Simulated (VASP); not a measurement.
# EuAlSi (P-6m2) in VASP: single point with PBEsol

Aim: the single point of EuAlSi with PBEsol.

Program: VASP 6.6.1. These are calculated values, not measurements. Logs are shortened: lines on timing, memory, paths and dates and some standing lists are left out, and cuts for length are marked.

**1. The cell of the first run**

It takes space group P-6m2 (No. 187, hexagonal). The conventional cell has a = 4.229 Å, b = 4.229 Å, c = 4.502 Å, α = 90.00°, β = 90.00°, γ = 120.00°. Al (site symmetry -6m2) has 3 Si at 2.44 Å and 6 Eu at 3.32 Å within 3.4 Å. Within 4.6 Å of Eu (site symmetry -6m2) lie 6 Al at 3.32 Å and 6 Si at 3.32 Å and 8 Eu at 4.23 to 4.50 Å. Within 3.4 Å of Si (site symmetry -6m2) lie 3 Al at 2.44 Å and 6 Eu at 3.32 Å.

**2. Single point, PBEsol, collinear spin, ferromagnetic start**

Input file INCAR:

```
SYSTEM = EuAlSi
PREC = Accurate
ENCUT = 600
EDIFF = 1E-6
ISMEAR = 0
SIGMA = 0.1
LREAL = .False.
LASPH = .True.
NELM = 200
ALGO = Normal
ISIF = 2
LWAVE = .False.
LCHARG = .True.
ISPIN = 2
MAGMOM = 0 7 0
LORBIT = 11
LMAXMIX = 6
GGA = PS
LELF = .True.
LVHAR = .True.
NBANDS = 23
GGA_COMPAT = .False.
```

Input file KPOINTS:

```
regular mesh
0
Gamma
  6 6 4
  0 0 0
```

Input file POSCAR:

```
EuAlSi
1.0
    4.2293040500      0.0000000000      0.0000000000
   -2.1146520200      3.6626847500      0.0000000000
    0.0000000000      0.0000000000      4.5015871300
Al Eu Si
1 1 1
Direct
    0.6666666667      0.3333333333      0.5000000000
    0.0000000000      0.0000000000      0.0000000000
    0.3333333333      0.6666666667      0.5000000000
```

Potentials or basis: VASP PAW PBE potentials, release 64 (Al, Eu, Si).

Command:

```bash
cat potpaw_PBE.64/Al/POTCAR potpaw_PBE.64/Eu/POTCAR potpaw_PBE.64/Si/POTCAR > POTCAR
mpirun -np 1 vasp_std > vasp.out
```

OUTCAR:

```text
SYSTEM = EuAlSi
   PREC = Accurate
   ENCUT = 600
   EDIFF = 1E-6
   ISMEAR = 0
   LREAL = .False.
   LASPH = .True.
   NELM = 200
   ISIF = 2
   ISPIN = 2
   LORBIT = 11
   GGA = PS

 ion  position               nearest neighbor table
   1  0.667  0.333  0.500-   3 2.44   3 2.44   3 2.44   2 3.32   2 3.32   2 3.32   2 3.32   2 3.32
                             2 3.32
   2  0.000  0.000  0.000-   1 3.32   3 3.32   1 3.32   3 3.32   3 3.32   3 3.32   1 3.32   1 3.32
                             1 3.32   1 3.32   3 3.32   3 3.32
   3  0.333  0.667  0.500-   1 2.44   1 2.44   1 2.44   2 3.32   2 3.32   2 3.32   2 3.32   2 3.32
                             2 3.32

  LATTYP: Found a hexagonal cell.
 ALAT       =     4.2293040500
 C/A-ratio  =     1.0643801147

  Lattice vectors:

 A1 = (   4.2293040500,   0.0000000000,   0.0000000000)
 A2 = (  -2.1146520200,   3.6626847500,   0.0000000000)
 A3 = (   0.0000000000,   0.0000000000,   4.5015871300)

Analysis of symmetry for initial positions (statically):
=====================================================================
 Subroutine PRICEL returns:
 Original cell was already a primitive cell.

 Routine SETGRP: Setting up the symmetry group for a
 hexagonal supercell.

 Subroutine GETGRP returns: Found 12 space group operations
 (whereof 12 operations were pure point group operations)
 out of a pool of 24 trial point group operations.

The static configuration has the point symmetry D_3h.

Analysis of symmetry for dynamics (positions and initial velocities):
=====================================================================
 Subroutine PRICEL returns:
 Original cell was already a primitive cell.

 Routine SETGRP: Setting up the symmetry group for a
 hexagonal supercell.

 Subroutine GETGRP returns: Found 12 space group operations
 (whereof 12 operations were pure point group operations)
 out of a pool of 24 trial point group operations.

The dynamic configuration has the point symmetry D_3h.

Analysis of structural, dynamic, and magnetic symmetry:
=====================================================================
 Subroutine PRICEL returns:
 Original cell was already a primitive cell.

 Routine SETGRP: Setting up the symmetry group for a
 hexagonal supercell.

 Subroutine GETGRP returns: Found 12 space group operations
 (whereof 12 operations were pure point group operations)
 out of a pool of 24 trial point group operations.

The overall configuration has the point symmetry D_3h.

 Subroutine INISYM returns: Found 12 space group operations
 (whereof 12 operations are pure point group operations),
 and found     1 'primitive' translations

----------------------------------------------------------------------------------------

                                     Primitive cell

  volume of cell :      69.7323

  direct lattice vectors                    reciprocal lattice vectors
     4.229304050  0.000000000  0.000000000     0.236445521  0.136511885  0.000000000
    -2.114652020  3.662684750  0.000000000     0.000000000  0.273023770  0.000000000
     0.000000000  0.000000000  4.501587130     0.000000000  0.000000000  0.222143873

  length of vectors
     4.229304050  4.229304050  4.501587130     0.273023770  0.273023770  0.222143873

  position of ions in fractional coordinates (direct lattice)
     0.666666667  0.333333333  0.500000000
     0.000000000  0.000000000  0.000000000
     0.333333333  0.666666667  0.500000000

  ion indices of the primitive-cell ions
   primitive index   ion index
                 1           1
                 2           2
                 3           3

----------------------------------------------------------------------------------------

 KPOINTS: regular mesh

Automatic generation of k-mesh.
 Grid dimensions read from file:
 generate k-points for:    6    6    4

 Generating k-lattice:

  Cartesian coordinates                     Fractional coordinates (reciprocal lattice)
     0.039407587  0.022751981  0.000000000     0.166666667  0.000000000  0.000000000
     0.000000000  0.045503962  0.000000000     0.000000000  0.166666667  0.000000000
     0.000000000  0.000000000  0.055535968     0.000000000  0.000000000  0.250000000

  Length of vectors
     0.045503962  0.045503962  0.055535968

  Shift w.r.t. Gamma in fractional coordinates (k-lattice)
     0.000000000  0.000000000  0.000000000

 Subroutine IBZKPT returns following result:
 ===========================================

 Found     21 irreducible k-points:

 Following reciprocal coordinates:
            Coordinates               Weight
  0.000000  0.000000  0.000000      1.000000
  0.166667  0.000000  0.000000      6.000000
  0.333333  0.000000  0.000000      6.000000
  0.500000  0.000000  0.000000      3.000000
  0.166667  0.166667  0.000000      6.000000
  0.333333  0.166667  0.000000     12.000000
[... 13 lines left out ...]
  0.333333  0.166667  0.500000     12.000000
  0.333333  0.333333  0.500000      2.000000
   k-points           NKPTS =     21   k-points in BZ     NKDIM =     21   number of bands    NBANDS=     23
   number of dos      NEDOS =    301   number of ions     NIONS =      3
   total plane-waves  NPLWV =  46656
   dimension x,y,z NGX =    36 NGY =   36 NGZ =   36
   dimension x,y,z NGXF=    72 NGYF=   72 NGZF=   72
   ions per type =               1   1   1
   NGX,Y,Z   is equivalent  to a cutoff of  14.15, 14.15, 13.29 a.u.
   NGXF,Y,Z  is equivalent  to a cutoff of  28.30, 28.30, 26.59 a.u.
 SYSTEM =  EuAlSi
   PREC   = accura    normal or accurate (medium, high low for compatibility)
   ISTART =      0    job   : 0-new  1-cont  2-samecut
   ICHARG =      2    charge: 1-file 2-atom 10-const
   ISPIN  =      2    spin polarized calculation?
   LNONCOLLINEAR =      F non collinear calculations
   LSORBIT =      F    spin-orbit coupling
   LASPH  =      T    aspherical Exc in radial PAW
   ENCUT  =  600.0 eV  44.10 Ry    6.64 a.u.   8.45  8.45  8.99*2*pi/ulx,y,z
   NELM   =    200;   NELMIN=  2; NELMDL= -5     # of ELM steps
   EDIFF  = 0.1E-05   stopping-criterion for ELM
   LREAL  =      F    real-space projection
   EDIFFG = 0.1E-04   stopping-criterion for IOM
   NSW    =      0    number of steps for IOM
   IBRION =     -1    ionic relax: 0-MD 1-quasi-New 2-CG
   NFREE  =      0    steps in history (QN), initial steepest desc. (CG)
   ISIF   =      2    stress and relaxation
   ISYM   =      2    0-nonsym 1-usesym 2-fastsym
   POTIM  = 0.5000    time-step for ionic-motion
   TEBEG  =    0.0;   TEEND  =   0.0 temperature during run
   PSTRESS=    0.0 pullay stress
   NELECT =      24.0000    total number of electrons
   NUPDOWN=      -1.0000    fix difference up-down
   EMIN   =  10.00;   EMAX   =-10.00  energy-range for DOS
   EFERMI =   0.00;   METHOD = LEGACY
   ISMEAR =     0;   SIGMA  =   0.10  broadening in eV -4-tet -1-fermi 0-gaus
   EFERMI_NEDOS =   21; number of points for ismear=-14 and -15
   IALGO  =     38    algorithm
   IMIX   =      4    mixing-type and parameters
     AMIX     =   0.40;   BMIX     =  1.00
     AMIX_MAG =   1.60;   BMIX_MAG =  1.00
  volume/ion in A,a.u.               =      23.24       156.86
  Fermi-wavevector in a.u.,A,eV,Ry     =   1.147274  2.168034 17.908505  1.316238
  Thomas-Fermi vector in A             =   2.283955
   LORBIT       =     11    0 simple, 1 ext, 2 COOP (PROOUT), +10 PAW based schemes
   GGA     = PS    functional components
   LHFCALC =     F    Hartree Fock is set to
   AEXX    =    0.0000 exact exchange contribution
   IVDW    =     0    specifies the selected vdW correction
   LEPSILON=     F    determine dielectric tensor
   LRPA    =     F    only Hartree local field effects (RPA)
 spin polarized calculation
 Gauss-broadening in eV      SIGMA  =   0.10
  energy-cutoff  :      600.00
  volume of cell :       69.73
 maximum number of plane-waves:      2382
 NGX is ok and might be reduce to    36
   NGX = 17   NGY = 17   NGZ = 17

 number of electron      24.0000000 magnetization       6.9332927

 Free energy of the ion-electron system (eV)
  ---------------------------------------------------
  ext. energy  EPLUGINS =         0.00000000
  ---------------------------------------------------
  free energy    TOTEN  =       -23.15754885 eV

  energy without entropy =      -23.14112847  energy(sigma->0) =      -23.14933866

 E-fermi :   4.5965     XC(G=0):  -9.9702

 val. band max:        4.5644974031   @ k =   0.1667   0.0000   0.0000
 cond. band min:       4.6231335863   @ k =   0.0000   0.0000   0.0000
 fundamental gap:      0.0586361832
 Fermi energy:         4.5965149877

 spin component 1

 k-point     1 :       0.0000    0.0000    0.0000
  band No.  band energies     occupation
      1     -36.5096      1.00000
      2     -15.2827      1.00000
      3     -15.1377      1.00000
      4     -15.1377      1.00000
      5      -5.1086      1.00000
      6       3.1723      1.00000
[... 15 lines left out ...]
     22       8.8985      0.00000
     23       8.9006      0.00000

 k-point     2 :       0.1667    0.0000    0.0000
  band No.  band energies     occupation
      1     -36.5078      1.00000
      2     -15.2755      1.00000
      3     -15.1837      1.00000
      4     -15.1481      1.00000
      5      -4.8018      1.00000
      6       1.6569      1.00000
[... 15 lines left out ...]
     22       8.7260      0.00000
     23       9.6587      0.00000
[... 466 lines left out ...]
     22       9.6770      0.00000
     23      10.5435      0.00000

 k-point    21 :       0.3333    0.3333    0.5000
  band No.  band energies     occupation
      1     -36.4998      1.00000
      2     -15.3248      1.00000
      3     -15.2478      1.00000
      4     -15.2477      1.00000
      5      -2.9432      1.00000
      6      -1.1688      1.00000
[... 15 lines left out ...]
     22       9.8353      0.00000
     23       9.9507      0.00000
 Fermi energy:         4.5965149877

 spin component 2

 k-point     1 :       0.0000    0.0000    0.0000
  band No.  band energies     occupation
      1     -33.4961      1.00000
      2     -13.0948      1.00000
      3     -12.9255      1.00000
      4     -12.9255      1.00000
      5      -5.0225      1.00000
      6       3.2788      1.00000
[... 15 lines left out ...]
     22       9.7394      0.00000
     23       9.7394      0.00000

 k-point     2 :       0.1667    0.0000    0.0000
  band No.  band energies     occupation
      1     -33.4936      1.00000
      2     -13.0844      1.00000
      3     -12.9899      1.00000
      4     -12.9394      1.00000
      5      -4.7097      1.00000
      6       1.7709      1.00000
[... 15 lines left out ...]
     22       9.5534      0.00000
     23      10.3506      0.00000
[... 466 lines left out ...]
     22      10.6614      0.00000
     23      11.4371      0.00000

 k-point    21 :       0.3333    0.3333    0.5000
  band No.  band energies     occupation
      1     -33.4824      1.00000
      2     -13.1528      1.00000
      3     -13.0725      1.00000
      4     -13.0713      1.00000
      5      -2.9289      1.00000
      6      -1.0882      1.00000
[... 15 lines left out ...]
     22      10.7636      0.00000
     23      10.9041      0.00000

------------------------ aborting loop because EDIFF is reached ----------------------------------------

  FORCE on cell =-STRESS in cart. coord.  units (eV):
  Direction    XX          YY          ZZ          XY          YZ          ZX
  --------------------------------------------------------------------------------------
  -------------------------------------------------------------------------------------
  Total       -1.2551384     -1.2551384     -1.9775392     -0.0000000      0.0000000      0.0000000
  in kB      -28.8381968    -28.8381969    -45.4361541     -0.0000000      0.0000000      0.0000000
  external PRESSURE =     -34.3708493 kB  Pullay stress =       0.0000000 kB

 VOLUME and BASIS-vectors are now :
 -----------------------------------------------------------------------------
  energy-cutoff  :      600.00
  volume of cell :       69.73
      direct lattice vectors                 reciprocal lattice vectors
     4.229304050  0.000000000  0.000000000     0.236445521  0.136511885  0.000000000
    -2.114652020  3.662684750  0.000000000     0.000000000  0.273023770  0.000000000
     0.000000000  0.000000000  4.501587130     0.000000000  0.000000000  0.222143873

 POSITION                                       TOTAL-FORCE (eV/Angst)
 -----------------------------------------------------------------------------------
      2.11465      1.22089      2.25079        -0.000000     -0.000000      0.000000
      0.00000      0.00000      0.00000         0.000000     -0.000000      0.000000
      0.00000      2.44179      2.25079         0.000000      0.000000      0.000000
 -----------------------------------------------------------------------------------
    total drift:                                0.000000     -0.000000      0.000000

  FREE ENERGIE OF THE ION-ELECTRON SYSTEM (eV)
  ---------------------------------------------------
  free  energy   TOTEN  =       -23.1575488513 eV

  energy  without entropy=      -23.1411284673  energy(sigma->0) =      -23.14933866

 total charge

# of ion       s       p       d       f       tot
--------------------------------------------------
    1        0.412   0.407   0.000   0.000   0.819
    2        2.029   5.703   0.390   6.542  14.664
    3        0.750   0.917   0.000   0.000   1.667
--------------------------------------------------
tot          3.191   7.028   0.390   6.542  17.150

 magnetization (x)

# of ion       s       p       d       f       tot
--------------------------------------------------
    1       -0.002   0.001   0.000   0.000  -0.001
    2       -0.010  -0.097   0.092   6.522   6.507
    3       -0.005  -0.019   0.000   0.000  -0.023
--------------------------------------------------
tot         -0.016  -0.115   0.092   6.522   6.483
```

Run time: 1.9 min. Hardware: 1 thread of AMD EPYC 7R13 (Zen 3), shared host; peak memory 0.26 GiB.

What came out:

```yaml
Free_energy: -23.1575 eV
Pressure: -3.4 GPa
Net_moment: 6.93 μB per cell
Site_moments: Al -0.00; Eu +6.51; Si -0.02 μB
Valence_electrons_inside_the_program's_atomic_spheres: Al 0.82; Eu 14.66; Si 1.67
```

Stress tensor (GPa, compression positive):
```
-2.88  0.00  0.00
 0.00 -2.88  0.00
 0.00  0.00 -4.54
```

Caveat: the cell stands under tension; the PAW data sets were made with another functional, which shifts forces and pressure a little; spin-orbit coupling is left out, which moves the levels of the heavy elements; semilocal functionals describe open f shells poorly, which spoils levels, moments and volumes.
